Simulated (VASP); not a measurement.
# TbRh2 (Fd-3m) in VASP: single point with PBE+U

Aim: the single point of TbRh2 with PBE+U.

All numbers are computed with VASP 6.6.1; they aren't measurements. Logs are shortened: lines on timing, memory, paths and dates and some standing lists are left out, and cuts for length are marked.

## 1. The crystal as given

Symmetry: Fd-3m, No. 227, cubic system. Conventional cell: a = 7.521 Å, b = 7.521 Å, c = 7.521 Å, α = 90.00°, β = 90.00°, γ = 90.00°. Rh (site symmetry -3m) has 6 Rh at 2.66 Å as nearest neighbours. Around Tb (site symmetry -43m) lie 12 Rh at 3.12 Å and 4 Tb at 3.26 Å.

## 2. Single point, PBE+U, collinear spin, typed start

Input file INCAR:

```
PREC     = Accurate       # precision mode
ENCUT    = 520            # plane-wave cutoff, eV
EDIFF    = 1E-6           # SCF threshold, eV
ISMEAR   = -1             # smearing method
SIGMA    = 0.1            # smearing width, eV
LREAL    = False          # projectors in reciprocal space
LASPH    = True           # aspherical terms in the spheres
NELM     = 150            # most SCF steps
ALGO     = Normal         # electronic algorithm
ISIF     = 2              # what is computed and relaxed
LWAVE    = False          # write WAVECAR
LCHARG   = False          # write CHGCAR
ISPIN    = 2              # spin polarisation
MAGMOM   = 1 1 1 1 6 6    # initial moments
LORBIT   = 11             # projections on sites
LMAXMIX  = 6              # l up to which the mixer works
LDAU     = True           # DFT+U
LDAUTYPE = 1            
LDAUL    = -1 3           # shell
LDAUU    = 0 3.6          # U, eV
LDAUJ    = 0 0.65       
LDAUPRINT= 1            
GGA      = PE             # functional
NBANDS   = 62             # bands
```

Input file KPOINTS:

```
regular mesh
0
Gamma
  6 6 6
```

Input file POSCAR:

```
TbRh2
1.0
    0.0000000000      3.7606546900      3.7606546900
    3.7606546900      0.0000000000      3.7606546900
    3.7606546900      3.7606546900      0.0000000000
Rh Tb
4 2
Direct
    0.6250000000      0.6250000000      0.6250000000
    0.1250000000      0.6250000000      0.6250000000
    0.6250000000      0.6250000000      0.1250000000
    0.6250000000      0.1250000000      0.6250000000
    0.0000000000      0.0000000000      0.0000000000
    0.2500000000      0.2500000000      0.2500000000
```

Potentials or basis: VASP PAW PBE potentials, release 64 (Rh_pv, Tb).

The run is started by

```sh
$ cat potpaw_PBE.64/Rh_pv/POTCAR potpaw_PBE.64/Tb/POTCAR > POTCAR
$ mpirun -np 1 vasp_std > vasp.out
```

OUTCAR:

```text
PREC = Accurate
   ENCUT = 520
   EDIFF = 1E-6
   ISMEAR = -1
   LREAL = False
   LASPH = True
   NELM = 150
   ISIF = 2
   ISPIN = 2
   LORBIT = 11
   GGA = PE

 ion  position               nearest neighbor table
   1  0.625  0.625  0.625-   2 2.66   3 2.66   4 2.66   3 2.66   4 2.66   2 2.66   6 3.12   5 3.12
                             6 3.12   5 3.12   6 3.12   5 3.12
   2  0.125  0.625  0.625-   1 2.66   3 2.66   4 2.66   1 2.66   3 2.66   4 2.66   5 3.12   6 3.12
                             5 3.12   6 3.12   6 3.12   5 3.12
   3  0.625  0.625  0.125-   1 2.66   1 2.66   2 2.66   4 2.66   4 2.66   2 2.66   6 3.12   5 3.12
                             6 3.12   5 3.12   6 3.12   5 3.12
   4  0.625  0.125  0.625-   1 2.66   3 2.66   1 2.66   2 2.66   3 2.66   2 2.66   6 3.12   5 3.12
                             6 3.12   5 3.12   6 3.12   5 3.12
   5  0.000  0.000  0.000-   3 3.12   4 3.12   2 3.12   3 3.12   2 3.12   4 3.12   1 3.12   1 3.12
                             1 3.12   2 3.12   3 3.12   4 3.12   6 3.26   6 3.26   6 3.26   6 3.26
   6  0.250  0.250  0.250-   2 3.12   4 3.12   2 3.12   3 3.12   3 3.12   4 3.12   1 3.12   4 3.12
                             1 3.12   1 3.12   2 3.12   3 3.12   5 3.26   5 3.26   5 3.26   5 3.26

  LATTYP: Found a face centered cubic cell.
 ALAT       =     7.5213093800

  Lattice vectors:

 A1 = (   0.0000000000,   3.7606546900,   3.7606546900)
 A2 = (   3.7606546900,   0.0000000000,   3.7606546900)
 A3 = (   3.7606546900,   3.7606546900,   0.0000000000)

Analysis of symmetry for initial positions (statically):
=====================================================================
 Subroutine PRICEL returns:
 Original cell was already a primitive cell.

 Routine SETGRP: Setting up the symmetry group for a
 face centered cubic supercell.

 Subroutine GETGRP returns: Found 48 space group operations
 (whereof 24 operations were pure point group operations)
 out of a pool of 48 trial point group operations.

The static configuration has the point symmetry T_d .
 The point group associated with its full space group is O_h .

Analysis of symmetry for dynamics (positions and initial velocities):
=====================================================================
 Subroutine PRICEL returns:
 Original cell was already a primitive cell.

 Routine SETGRP: Setting up the symmetry group for a
 face centered cubic supercell.

 Subroutine GETGRP returns: Found 48 space group operations
 (whereof 24 operations were pure point group operations)
 out of a pool of 48 trial point group operations.

The dynamic configuration has the point symmetry T_d .
 The point group associated with its full space group is O_h .

Analysis of structural, dynamic, and magnetic symmetry:
=====================================================================
 Subroutine PRICEL returns:
 Original cell was already a primitive cell.

 Routine SETGRP: Setting up the symmetry group for a
 face centered cubic supercell.

 Subroutine GETGRP returns: Found 48 space group operations
 (whereof 24 operations were pure point group operations)
[... 208 lines left out ...]
  0.0000 -0.0000  0.0000 -0.0000 -0.0016 -0.0000  0.1430

 occupancies and eigenvectors

  o =  0.1178  v =  0.0000  0.0000  0.0000  0.0000  0.0000  0.0000  0.0000  0.0000  1.0000 -0.0000  0.0000 -0.0000  0.0000  0.0000      0.0000  0.0000  0.0000  0.0000  0.0000  0.0000  0.0000  0.0000  0.0000  0.0000  0.0000  0.0000  0.0000  0.0000
  o =  0.1409  v =  0.0000  0.0000  0.0000  0.0000  0.0000  0.0000  0.0000  0.0001  0.0000 -0.0001 -0.0000  0.7906  0.0000  0.6124      0.0000  0.0000  0.0000  0.0000  0.0000  0.0000  0.0000  0.0000  0.0000  0.0000  0.0000  0.0000  0.0000  0.0000
  o =  0.1409  v =  0.0000  0.0000  0.0000  0.0000  0.0000  0.0000  0.0000  0.6124 -0.0000 -0.7906 -0.0000 -0.0001  0.0000 -0.0001      0.0000  0.0000  0.0000  0.0000  0.0000  0.0000  0.0000  0.0000  0.0000  0.0000  0.0000  0.0000  0.0000  0.0000
  o =  0.1409  v =  0.0000  0.0000  0.0000  0.0000  0.0000  0.0000  0.0000  0.0000  0.0000 -0.0000  0.0000  0.0000 -1.0000  0.0000      0.0000  0.0000  0.0000  0.0000  0.0000  0.0000  0.0000  0.0000  0.0000  0.0000  0.0000  0.0000  0.0000  0.0000
  o =  0.1443  v =  0.0000  0.0000  0.0000  0.0000  0.0000  0.0000  0.0000 -0.0000 -0.0000 -0.0000  1.0000  0.0001  0.0000 -0.0001      0.0000  0.0000  0.0000  0.0000  0.0000  0.0000  0.0000  0.0000  0.0000  0.0000  0.0000  0.0000  0.0000  0.0000
  o =  0.1443  v =  0.0000  0.0000  0.0000  0.0000  0.0000  0.0000  0.0000  0.7906  0.0000  0.6124  0.0000  0.0001 -0.0000 -0.0001      0.0000  0.0000  0.0000  0.0000  0.0000  0.0000  0.0000  0.0000  0.0000  0.0000  0.0000  0.0000  0.0000  0.0000
  o =  0.1443  v =  0.0000  0.0000  0.0000  0.0000  0.0000  0.0000  0.0000 -0.0001  0.0000 -0.0001 -0.0001  0.6124 -0.0000 -0.7906      0.0000  0.0000  0.0000  0.0000  0.0000  0.0000  0.0000  0.0000  0.0000  0.0000  0.0000  0.0000  0.0000  0.0000
  o =  0.9909  v = -0.0000  1.0000 -0.0000 -0.0000 -0.0000 -0.0000  0.0000  0.0000  0.0000  0.0000  0.0000  0.0000  0.0000  0.0000      0.0000  0.0000  0.0000  0.0000  0.0000  0.0000  0.0000  0.0000  0.0000  0.0000  0.0000  0.0000  0.0000  0.0000
  o =  0.9917  v =  0.0000  0.0000  0.0000  1.0000 -0.0000  0.0000  0.0000  0.0000  0.0000  0.0000  0.0000  0.0000  0.0000  0.0000      0.0000  0.0000  0.0000  0.0000  0.0000  0.0000  0.0000  0.0000  0.0000  0.0000  0.0000  0.0000  0.0000  0.0000
  o =  0.9917  v =  0.0001  0.0000  0.0000  0.0001  0.6124  0.0000 -0.7906  0.0000  0.0000  0.0000  0.0000  0.0000  0.0000  0.0000      0.0000  0.0000  0.0000  0.0000  0.0000  0.0000  0.0000  0.0000  0.0000  0.0000  0.0000  0.0000  0.0000  0.0000
  o =  0.9917  v =  0.7906  0.0000  0.6124 -0.0000 -0.0000 -0.0000  0.0001  0.0000  0.0000  0.0000  0.0000  0.0000  0.0000  0.0000      0.0000  0.0000  0.0000  0.0000  0.0000  0.0000  0.0000  0.0000  0.0000  0.0000  0.0000  0.0000  0.0000  0.0000
  o =  0.9921  v =  0.0000 -0.0000 -0.0000  0.0000  0.0003 -1.0000  0.0002  0.0000  0.0000  0.0000  0.0000  0.0000  0.0000  0.0000      0.0000  0.0000  0.0000  0.0000  0.0000  0.0000  0.0000  0.0000  0.0000  0.0000  0.0000  0.0000  0.0000  0.0000
  o =  0.9921  v =  0.6124 -0.0000 -0.7906 -0.0000 -0.0032 -0.0000 -0.0024  0.0000  0.0000  0.0000  0.0000  0.0000  0.0000  0.0000      0.0000  0.0000  0.0000  0.0000  0.0000  0.0000  0.0000  0.0000  0.0000  0.0000  0.0000  0.0000  0.0000  0.0000
  o =  0.9921  v = -0.0024 -0.0000  0.0032 -0.0000 -0.7906 -0.0003 -0.6124  0.0000  0.0000  0.0000  0.0000  0.0000  0.0000  0.0000      0.0000  0.0000  0.0000  0.0000  0.0000  0.0000  0.0000  0.0000  0.0000  0.0000  0.0000  0.0000  0.0000  0.0000

 number of electron      98.0000032 magnetization      12.3060904

 Free energy of the ion-electron system (eV)
  ---------------------------------------------------
  ext. energy  EPLUGINS =         0.00000000
  ---------------------------------------------------
  free energy    TOTEN  =       -49.63549110 eV

  energy without entropy =      -49.10756922  energy(sigma->0) =      -49.37153016

 E-fermi :   7.9600     XC(G=0): -12.6710

 val. band max:        7.9597127237   @ k =   0.1667   0.1667   0.0000
 cond. band min:       7.9628664608   @ k =   0.3333   0.1667   0.0000
 fundamental gap:      0.0031537371
 Fermi energy:         7.9600151015

 spin component 1

 k-point     1 :       0.0000    0.0000    0.0000
  band No.  band energies     occupation
      1     -38.8589      1.00000
      2     -38.7748      1.00000
      3     -38.7115      1.00000
      4     -38.3681      1.00000
      5     -38.3681      1.00000
      6     -38.3681      1.00000
[... 1013 lines left out ...]
     60       9.9480      0.00000
     61      10.4678      0.00000
 Fermi energy:         7.9600151015

 spin component 2

 k-point     1 :       0.0000    0.0000    0.0000
  band No.  band energies     occupation
      1     -38.7429      1.00000
      2     -38.3642      1.00000
      3     -38.3642      1.00000
      4     -38.3642      1.00000
      5     -38.2353      1.00000
      6     -38.2353      1.00000
[... 1013 lines left out ...]
     60      10.5355      0.00000
     61      10.8752      0.00000
 [bands above 61 left out]

------------------------ aborting loop because EDIFF is reached ----------------------------------------

  FORCE on cell =-STRESS in cart. coord.  units (eV):
  Direction    XX          YY          ZZ          XY          YZ          ZX
  --------------------------------------------------------------------------------------
  -------------------------------------------------------------------------------------
  Total        0.4344576      0.4344576      0.4344576      0.0000000      0.0000000     -0.0000000
  in kB        6.5439147      6.5439147      6.5439147      0.0000000      0.0000000     -0.0000000
  external PRESSURE =       6.5439147 kB  Pullay stress =       0.0000000 kB

 VOLUME and BASIS-vectors are now :
 -----------------------------------------------------------------------------
  energy-cutoff  :      520.00
  volume of cell :      106.37
      direct lattice vectors                 reciprocal lattice vectors
     0.000000000  3.760654690  3.760654690    -0.132955573  0.132955573  0.132955573
     3.760654690  0.000000000  3.760654690     0.132955573 -0.132955573  0.132955573
     3.760654690  3.760654690  0.000000000     0.132955573  0.132955573 -0.132955573

 POSITION                                       TOTAL-FORCE (eV/Angst)
 -----------------------------------------------------------------------------------
      4.70082      4.70082      4.70082         0.000000      0.000000     -0.000000
      4.70082      2.82049      2.82049         0.000000      0.000000     -0.000000
      2.82049      2.82049      4.70082         0.000000      0.000000     -0.000000
      2.82049      4.70082      2.82049         0.000000      0.000000     -0.000000
      0.00000      0.00000      0.00000         0.000000      0.000000      0.000000
      1.88033      1.88033      1.88033        -0.000000     -0.000000     -0.000000
 -----------------------------------------------------------------------------------
    total drift:                               -0.000000     -0.000000      0.000000

  FREE ENERGIE OF THE ION-ELECTRON SYSTEM (eV)
  ---------------------------------------------------
  free  energy   TOTEN  =       -49.6354911012 eV

  energy  without entropy=      -49.1075692216  energy(sigma->0) =      -49.37153016

 total charge

# of ion       s       p       d       f       tot
--------------------------------------------------
    1        0.444   6.244   7.149   0.000  13.837
    2        0.444   6.244   7.149   0.000  13.837
    3        0.444   6.244   7.149   0.000  13.837
    4        0.444   6.244   7.149   0.000  13.837
    5        2.066   5.640   0.611   7.909  16.226
    6        2.066   5.640   0.611   7.909  16.226
--------------------------------------------------
tot          5.909  36.255  29.816  15.818  87.798

 magnetization (x)

# of ion       s       p       d       f       tot
--------------------------------------------------
    1       -0.004  -0.000   0.005   0.000   0.001
    2       -0.004  -0.000   0.005   0.000   0.001
    3       -0.004  -0.000   0.005   0.000   0.001
    4       -0.004  -0.000   0.005   0.000   0.001
    5        0.001  -0.053   0.067   5.966   5.982
    6        0.001  -0.053   0.067   5.966   5.982
--------------------------------------------------
tot         -0.015  -0.106   0.154  11.932  11.966
```

Run time: 38 min. Hardware: 1 thread of Intel Xeon Platinum 8488C (Sapphire Rapids), shared host; peak memory 0.39 GiB.

Results:

```yaml
Free_energy: -49.6355 eV
Pressure: 0.7 GPa
Band_gap_on_the_k_mesh: none (metal or under the smearing width)
Net_moment: 12.31 μB per cell
Site_moments: Rh +0.00; Tb +5.98 μB
Valence_electrons_inside_the_program's_atomic_spheres: Rh 13.84; Tb 16.23
```

Levels at points of the mesh, in eV from the Fermi level:
Spin up:
| k point | band 51 | band 52 | band 53 | band 54 | band 55 | band 56 | band 57 | band 58 | band 59 | band 60 |
| --- | --- | --- | --- | --- | --- | --- | --- | --- | --- | --- |
| (0.00, 0.00, 0.00) | -0.80 | -0.80 | -0.74 | -0.74 | 0.37 | 0.37 | 0.37 | 1.33 | 1.33 | 1.33 |
| (0.50, 0.00, 0.00) | -0.88 | -0.88 | -0.87 | -0.49 | -0.49 | 0.93 | 0.93 | 1.33 | 1.66 | 1.76 |
| (0.50, 0.50, 0.00) | -1.80 | -1.80 | -0.72 | -0.72 | -0.68 | -0.68 | 0.43 | 0.43 | 2.06 | 2.06 |
Spin down:
| k point | band 38 | band 39 | band 40 | band 41 | band 42 | band 43 | band 44 | band 45 | band 46 | band 47 |
| --- | --- | --- | --- | --- | --- | --- | --- | --- | --- | --- |
| (0.00, 0.00, 0.00) | -0.76 | -0.37 | -0.37 | 0.09 | 0.09 | 0.09 | 0.14 | 0.21 | 0.21 | 0.21 |
| (0.50, 0.00, 0.00) | -0.93 | -0.93 | -0.52 | -0.52 | -0.01 | 0.03 | 0.03 | 0.21 | 0.22 | 0.24 |
| (0.50, 0.50, 0.00) | -1.76 | -0.76 | -0.76 | -0.66 | -0.66 | 0.14 | 0.14 | 0.20 | 0.20 | 0.20 |

Eigenvalues of the final occupation matrices:
```csv
site,spin,trace,eigenvalues
site 5 f,1,6.94,0.99 0.99 0.99 0.99 0.99 0.99 0.99
site 5 f,2,0.97,0.12 0.14 0.14 0.14 0.14 0.14 0.14
site 6 f,1,6.94,0.99 0.99 0.99 0.99 0.99 0.99 0.99
site 6 f,2,0.97,0.12 0.14 0.14 0.14 0.14 0.14 0.14
```

Caveat: the magnetic or orbital state may not be the lowest; spin-orbit coupling is left out, which moves the levels of the heavy elements. The state reached can hang on the start; a lower one may exist.
